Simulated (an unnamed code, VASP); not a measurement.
# InGa23O36: VASP beside the unnamed code, part 2 of 2

One calculation is typed for both programs; each brings its own data sets and cutoff. How far apart do they land?  The structure shown is the end of the VASP relaxation below.

VASP 6.6.1 and the unnamed code.

So far: Set-up; VASP: relaxation, PBEsol.

### 3. The unnamed code: single point, PBEsol

Level of this step: the unnamed code beside VASP: Kohn-Sham DFT, plane waves, PBEsol (unnamed code).

The unnamed code runs on its default PAW (the set named soft_2) files.

The same cell, functional, mesh and smearing now go to the unnamed code, which takes its cutoff from its data sets.

File input.yaml:

```yaml
crystal:
  lattice:
    - [4.77918846, 1.53540418, 5.69890877]
    - [14.33756537, -4.60621255, 17.0967263]
    - [12.34925815, 0.0, 0.01287057]
  atoms:
    - { symbol: In, position: [0.34565659, 0.11529849, 0.99732512] }
    - { symbol: Ga, position: [0.33021216, 0.45004422, 0.99980778] }
    - { symbol: Ga, position: [0.83985144, 0.28111406, 0.49901113] }
    - { symbol: Ga, position: [0.3512406, 0.77715669, 0.00031308] }
    - { symbol: Ga, position: [0.84208765, 0.61388833, 0.49842458] }
    - { symbol: Ga, position: [0.84217185, 0.94625252, 0.50025365] }
    - { symbol: Ga, position: [0.15760316, 0.05268264, 0.50081476] }
    - { symbol: Ga, position: [0.15574562, 0.38635751, 0.50222873] }
    - { symbol: Ga, position: [0.65189183, 0.22034273, 0.00034167] }
    - { symbol: Ga, position: [0.15908646, 0.71906185, 0.50109762] }
    - { symbol: Ga, position: [0.65507932, 0.55409736, 0.00069769] }
    - { symbol: Ga, position: [0.66491381, 0.88361311, 0.00072772] }
    - { symbol: Ga, position: [0.11480572, 0.03155483, 0.80480661] }
    - { symbol: Ga, position: [0.09353425, 0.37177786, 0.80451728] }
    - { symbol: Ga, position: [0.59583025, 0.20129487, 0.30825581] }
    - { symbol: Ga, position: [0.10290691, 0.69938439, 0.80703562] }
    - { symbol: Ga, position: [0.60200191, 0.53339522, 0.30744619] }
    - { symbol: Ga, position: [0.60343353, 0.86545498, 0.30909622] }
    - { symbol: Ga, position: [0.39875191, 0.13269026, 0.68958574] }
    - { symbol: Ga, position: [0.39699234, 0.46690462, 0.69333385] }
    - { symbol: Ga, position: [0.88725101, 0.30381755, 0.19829624] }
    - { symbol: Ga, position: [0.40014474, 0.79881198, 0.69365385] }
    - { symbol: Ga, position: [0.89958312, 0.63194301, 0.19295793] }
    - { symbol: Ga, position: [0.91268264, 0.96329875, 0.19826581] }
    - { symbol: O, position: [0.37782265, 0.12486673, 0.14164388] }
    - { symbol: O, position: [0.37520305, 0.45582205, 0.1319636] }
    - { symbol: O, position: [0.86673064, 0.29227566, 0.63054111] }
    - { symbol: O, position: [0.36915268, 0.79269205, 0.13133871] }
    - { symbol: O, position: [0.87415014, 0.62445269, 0.62903905] }
    - { symbol: O, position: [0.87901769, 0.95640778, 0.62817101] }
    - { symbol: O, position: [0.12827151, 0.04382966, 0.36547629] }
    - { symbol: O, position: [0.12556007, 0.3756104, 0.37109173] }
    - { symbol: O, position: [0.61896359, 0.2073814, 0.87302603] }
    - { symbol: O, position: [0.12988455, 0.70825142, 0.36962462] }
    - { symbol: O, position: [0.62457587, 0.54497699, 0.86804013] }
    - { symbol: O, position: [0.63691033, 0.8735323, 0.86843655] }
    - { symbol: O, position: [0.22033267, 0.07385102, 0.60609908] }
    - { symbol: O, position: [0.21945593, 0.40767814, 0.60594449] }
    - { symbol: O, position: [0.68363278, 0.24929627, 0.10900076] }
    - { symbol: O, position: [0.22173363, 0.73905657, 0.60758625] }
    - { symbol: O, position: [0.71848825, 0.57379654, 0.10773319] }
    - { symbol: O, position: [0.7496611, 0.89432427, 0.109615] }
    - { symbol: O, position: [0.2729044, 0.09221849, 0.88758515] }
    - { symbol: O, position: [0.27660499, 0.42694144, 0.89215892] }
    - { symbol: O, position: [0.77329458, 0.26082051, 0.39636664] }
    - { symbol: O, position: [0.28284863, 0.75900363, 0.89277953] }
    - { symbol: O, position: [0.78042288, 0.59305784, 0.39285222] }
    - { symbol: O, position: [0.78252022, 0.92492485, 0.3958324] }
    - { symbol: O, position: [0.44334508, 0.14754857, 0.38803881] }
    - { symbol: O, position: [0.44478909, 0.48126819, 0.38593277] }
    - { symbol: O, position: [0.90121152, 0.33325378, 0.87573444] }
    - { symbol: O, position: [0.44232521, 0.81478995, 0.38720212] }
    - { symbol: O, position: [0.94424106, 0.64757436, 0.88783987] }
    - { symbol: O, position: [0.99921863, 0.96750296, 0.87590678] }
    - { symbol: O, position: [0.06340371, 0.01819523, 0.11350783] }
    - { symbol: O, position: [0.04879145, 0.35517385, 0.11192249] }
    - { symbol: O, position: [0.55560029, 0.1847618, 0.61233581] }
    - { symbol: O, position: [0.05795073, 0.6839135, 0.11197904] }
    - { symbol: O, position: [0.55418989, 0.51945104, 0.61132918] }
    - { symbol: O, position: [0.55678284, 0.8519765, 0.60916724] }
hamiltonian:
  xc: pbesol
  pseudopotentials: { kind: paw }
kpoints:
  mp_grid: { grid: [4, 2, 1] }
scf:
  occupations: { method: gaussian, width: 0.05 }
  n_extra_bands: 19
output:
  forces: true
  eigenvalues: true
  write_density: true
  write_potential: true
  elf: true
  volumetric_format: npy
```

The run is started by

```console
dft run input.yaml --threads 8 --pin off --max-ram 18432MiB --backend cpu --events-out ev --progress --plain --runs-dir out
```

Numbers of over 12 decimals in the logs are rounded to 6 here.

The program printed:

```text
basis.fft_grid_basis auto: the FFT boxes are laid along the combinations [[1, 0, 0], [-3, 1, 0], [-1, 0, 1]] of the cell's own vectors, 7.594, 9.212 and 9.591 Å long. The dense box has 54×64×72 points. Along the cell's own vectors, as sized, it would have 54×160×90, 3.12 times as many. basis.fft_grid_basis: typed keeps the cell's own vectors: state it where this run's energies or levels are differenced outside the en [...]
scf.n_extra_bands = 19 over 264 filled bands (N_el = 528.0): the run solves 283 bands
Engine: dft, aarch64-unknown-linux-gnu
Pseudopotentials: kind: paw
Pseudopotential: In, paw, valence charge 13, recommended cutoff 420 eV (normal), In.paw
Pseudopotential: Ga, paw, valence charge 13, recommended cutoff 420 eV (normal), Ga.paw
Pseudopotential: O, paw, valence charge 6, recommended cutoff 420 eV (normal), O.paw
Functional definition: PBEsol
  exchange = pbesol_x
  correlation = pbesol_c
Crystal: 60 atoms, lattice volume = 647.779 Å³
Basis set: ecut = 420 eV, 12649 PW (Γ), FFT grids on a1, −3a1+a2, −a1+a3, exchange–correlation on 108×128×144 points (8 copies of the dense FFT grid, shifted against one another)
Bands: 283, of which v1, the nominal top of the filled ones, is band 264 counted from 1 (263 counted from 0)
Symmetry: 1 space group operations
Space group: P1 (ITA 1), of the structure as read, at distance tolerance 8.7e-5 Å
k-points: 6 of 8 (time reversal used)
Non-local potential: In, projectors of the file, l = 0: 2, l = 1: 2, l = 2: 2, l = 3: 2
Non-local potential: Ga, projectors of the file, l = 0: 2, l = 1: 2, l = 2: 3, l = 3: 1
Non-local potential: O, projectors of the file, l = 0: 2, l = 1: 2, l = 2: 1
PAW form: soft (Blöchl's): semilocal exchange-correlation on the pseudo side does not see the compensation charge
PAW frozen core: In, regenerated for the run's functional, and the local potential with it (the file was generated under x = pbe(κ = 0.804, μ = 0.219515), c = pbe(β = 0.066725))
PAW frozen core: Ga, regenerated for the run's functional, and the local potential with it (the file was generated under x = pbe(κ = 0.804, μ = 0.219515), c = pbe(β = 0.066725))
PAW frozen core: O, regenerated for the run's functional, and the local potential with it (the file was generated under x = pbe(κ = 0.804, μ = 0.219515), c = pbe(β = 0.066725))
PAW one-centre angular grid: In, 590 points (default); XC on 64 Gauss nodes
PAW one-centre angular grid: Ga, 590 points (default); XC on 64 Gauss nodes
PAW one-centre angular grid: O, 110 points (default); XC on 64 Gauss nodes
Initial density: superposition of atomic densities (neutral atoms: chi_scale 0, normalization atom), corrected by the library's trained network
Initial wavefunctions: pseudopotential atomic-orbital guess
Functional: x = pbesol(κ = 0.804, μ = 0.123457), c = pbesol(β = 0.046)
SCF iter   1: F=—  HF=-111832.326885 eV  |F-HF|=—  |Δ(HF+E_count)|=         —  Δρ=1.64e-2  dr2=1.36e0  ethr=1.77e-3  ⟨swp⟩=5.5  Hψ=6140  notcnv=0  defer=20
preconditioner: auto → Resta (q_TF=auto, 2.637 Å⁻¹)  ε∞=6.0  [insulator: Δε(μ)=1.844 eV  Ē_g=14.986 eV  σ=0.050 eV  W_gap=1.00  n_scr=202 (ndim 8)  ℏωp=33.5 eV  f_vac=0.013  D(μ)=0.00/eV (n_scr^D=0)  ε∞_Penn≈6.0]
SCF iter   2: F=—  HF=-111831.935151 eV  |F-HF|=—  |Δ(HF+E_count)|=   3.92e-1  Δρ=2.14e-3  dr2=1.95e-2  ethr=2.57e-4  ⟨swp⟩=2.0  Hψ=2719  notcnv=0  defer=80
SCF iter   3: F=—  HF=-111831.935219 eV  |F-HF|=—  |Δ(HF+E_count)|=   6.80e-5  Δρ=1.15e-3  dr2=5.94e-3  ethr=3.69e-6  ⟨swp⟩=3.0  Hψ=3344  notcnv=0  defer=80
SCF iter   4: F=—  HF=-111831.936310 eV  |F-HF|=—  |Δ(HF+E_count)|=   1.09e-3  Δρ=4.34e-4  dr2=1.04e-3  ethr=1.13e-6  ⟨swp⟩=2.0  Hψ=2951  notcnv=0  defer=80
SCF iter   5: F=—  HF=-111831.935925 eV  |F-HF|=—  |Δ(HF+E_count)|=   3.84e-4  Δρ=1.26e-4  dr2=1.00e-4  ethr=1.97e-7  ⟨swp⟩=2.0  Hψ=3021  notcnv=0  defer=80
SCF iter   6: F=—  HF=-111831.936001 eV  |F-HF|=—  |Δ(HF+E_count)|=   7.52e-5  Δρ=3.77e-5  dr2=8.92e-6  ethr=1.90e-8  ⟨swp⟩=2.0  Hψ=3202  notcnv=0  defer=80
SCF iter   7: F=—  HF=-111831.935628 eV  |F-HF|=—  |Δ(HF+E_count)|=   3.72e-4  Δρ=2.13e-5  dr2=2.31e-6  ethr=1.69e-9  ⟨swp⟩=2.0  Hψ=3197  notcnv=0  defer=80
SCF iter   8: F=—  HF=-111831.935628 eV  |F-HF|=—  |Δ(HF+E_count)|=   3.50e-7  Δρ=5.26e-6  dr2=1.76e-7  ethr=4.38e-10  ⟨swp⟩=2.0  Hψ=3191  notcnv=0  defer=80
SCF iter   9: F=-111831.935628 eV  HF=-111831.935628 eV  |F-HF|=1.99e-8  |Δ(HF+E_count)|=   8.05e-8  Δρ=2.30e-6  dr2=3.15e-8  ethr=1.89e-11  ⟨swp⟩=12.3  Hψ=11459  notcnv=0
SCF 1 converged in 9 iterations: F = -111831.935628 eV  dr2 = 3.15e-8
  greatest PAW one-centre occupation: 0.998 electrons in one spin orbital (limit 2), on the Ga atom at site 5 (counted from 0), in its partial waves of l = 2
SCF converged after 9 iterations
Free energy (F): -111831.935628 eV
Harris-Foulkes:  -111831.935628 eV  (|F-HF|=1.99e-8)
Internal energy: -111831.935628 eV  (E = F + TS)
E sigma→0 (E₀):  -111831.935628 eV
Fermi energy:    8.824521 eV
--- Per-component energies (eV) ---
  E_band       = -745.019110
  E_kinetic    = 9204.402670
  E_local      = -54231.814561  (includes V_loc(G=0)·N_el)
  E_nonlocal   = 12094.002428
  E_hartree    = 24175.450815
  E_xc         = -4366.577759
  E_vxc        = -4752.645602  (∫ρ·V_xc dr)
  E_paw        = -54623.431142  (= ΣΔE_a)
  E_vpaw       = -11409.958623  (= ΣTr[D̂ρ^β])
  E_aug_tail   = 0.085690  (compensation charges beyond the density's cutoff)
  E_ewald      = -44105.408526
  E_core_change = 21.354757  (= ΣΔE_core)
  E_smearing   = -0.000000  (= −TS)
  E_closure    = -0.000000  (closes the sum)
  Σ components = -111831.935628   (vs F -111831.935628, Δ=0.00e0)
--- Forces (eV/Å), atoms counted from 1 ---
  atom   1  In     0.06280502    -0.00739455     0.16042915
  atom   2  Ga     0.02826714     0.00099430     0.23057129
  atom   3  Ga     0.05420876    -0.01594461     0.15915154
  atom   4  Ga     0.01111990     0.00022046     0.21454130
  atom   5  Ga     0.02614312    -0.00722431     0.18462602
  atom   6  Ga     0.04358086     0.01489962     0.17961994
  atom   7  Ga    -0.04503525     0.00754221    -0.19893574
  atom   8  Ga    -0.05137844    -0.00876012    -0.18127891
  atom   9  Ga    -0.01798279    -0.02015744    -0.17910996
  atom  10  Ga    -0.06094028     0.00827062    -0.18333618
  atom  11  Ga    -0.07812142     0.00816883    -0.19209478
  atom  12  Ga    -0.06748143     0.02951084    -0.20044202
  atom  13  Ga     0.05814923     0.03164657    -0.07098828
  atom  14  Ga     0.07630855    -0.05147930    -0.07503983
  atom  15  Ga     0.07985389    -0.03174924    -0.03283726
  atom  16  Ga     0.13598545     0.00407498    -0.03582578
  atom  17  Ga     0.11594780    -0.01239320    -0.05008821
  atom  18  Ga     0.07793991     0.03603612    -0.04472967
  atom  19  Ga    -0.11293049    -0.02673071     0.02092497
  atom  20  Ga    -0.11376066     0.00288143     0.04212800
  atom  21  Ga    -0.12979405     0.08098351     0.05571780
  atom  22  Ga    -0.10800575     0.01017745     0.05161771
  atom  23  Ga    -0.08679907    -0.00465962     0.05496866
  atom  24  Ga    -0.13951320    -0.09143592     0.01456610
[...]
atom  53  O      0.25405527     0.00272254     0.23390204
  atom  54  O      0.31984490    -0.16985886     0.12341722
  atom  55  O     -0.21646667     0.01391387    -0.28816318
  atom  56  O     -0.21023073    -0.01013672    -0.27254999
  atom  57  O     -0.22210641     0.00447636    -0.25736144
  atom  58  O     -0.21776682    -0.00256434    -0.23471209
  atom  59  O     -0.23647399     0.00340346    -0.23998784
  atom  60  O     -0.20672374    -0.00133986    -0.22714939
  max |Σ_I F_I| component: 8.91e-6 eV/Å
--- Band table (eV; the first three rows and the last of 6) ---
  k-point 0: bands = [... 260 lower, 7.6307, 7.6452, 7.7832, 7.7993, 9.8157, 12.5925, 12.7106, 13.0799, ... 15 higher]
  k-point 1: bands = [... 260 lower, 7.7168, 7.7541, 7.7713, 7.8333, 11.1676, 11.2280, 13.0506, 13.1046, ... 15 higher]
  k-point 2: bands = [... 260 lower, 7.6726, 7.6891, 7.7213, 7.7425, 11.2852, 12.2142, 12.2705, 12.7665, ... 15 higher]
  k-point 5: bands = [... 260 lower, 7.5099, 7.6328, 7.6528, 7.6767, 12.0521, 12.1815, 12.2684, 12.3033, ... 15 higher]
```

Wall time 54 s (8 threads of Arm Neoverse N1, shared host); peak memory 4.1 GiB.

### 4. Comparison

Known differences besides the PAW data sets themselves: the data sets hold 528 valence electrons in the unnamed code (default PAW (the set named soft_2) files) and 288 in VASP; the cutoff is 420 eV in the unnamed code and 400 eV in VASP (PREC = Normal, projectors in real space); the unnamed code makes its cores anew for this functional, VASP keeps those of its PBE data sets; VASP leaves aspherical gradient terms in its spheres out (LASPH is not set), the unnamed code keeps them. Total energies have different zeros and are not compared.

Compared:

```csv
quantity,unnamed code,VASP,difference
gap on the k mesh (eV),1.982,1.999,-0.017
```

At this near-relaxed geometry the largest component of a force difference is 357 meV/Å.

### 5. What moves the difference

The difference is large enough to ask for its cause, so further runs change the set-up of one program at a time, as the table lists.

```csv
run,r.m.s. force difference (meV/Å)
as above,159
"cores kept as stored, as VASP does, whose cores stay as stored",157
norm-conserving potentials (cutoff 1143 eV),162
```

Wall times of the further runs, in the table's order: the unnamed code 53 s and the unnamed code 2.7 min, on 8 threads of Arm Neoverse N1, shared host.

### 6. Outcome

```json
{
  "r.m.s. force difference (single point, PBEsol)": "159 meV/Å"
}
```

In words: The r.m.s. force difference is 159 meV/Å (single point, PBEsol), beyond the 12 meV/Å picked in this series as the mark of a large difference. For single point, PBEsol: no further run halves the r.m.s. force difference; only the unnamed code's side was varied. 1 further run on this material is not shown. Differences of this kind measure data sets and numerical settings, not the functional's error against experiment.

[Lines on the potential files, build, host, timing and source positions are cut from VASP's logs without a mark.]

[Logs are printed without paths, hosts, clocks, repeated set-up lines and the standing remarks that a program may print on its own settings, such as how far it seeks lower states.]

[Hosts, paths, dates, database ids (printed as entryN), source tags and the programs' standing remarks are cut or masked in the printed files.]
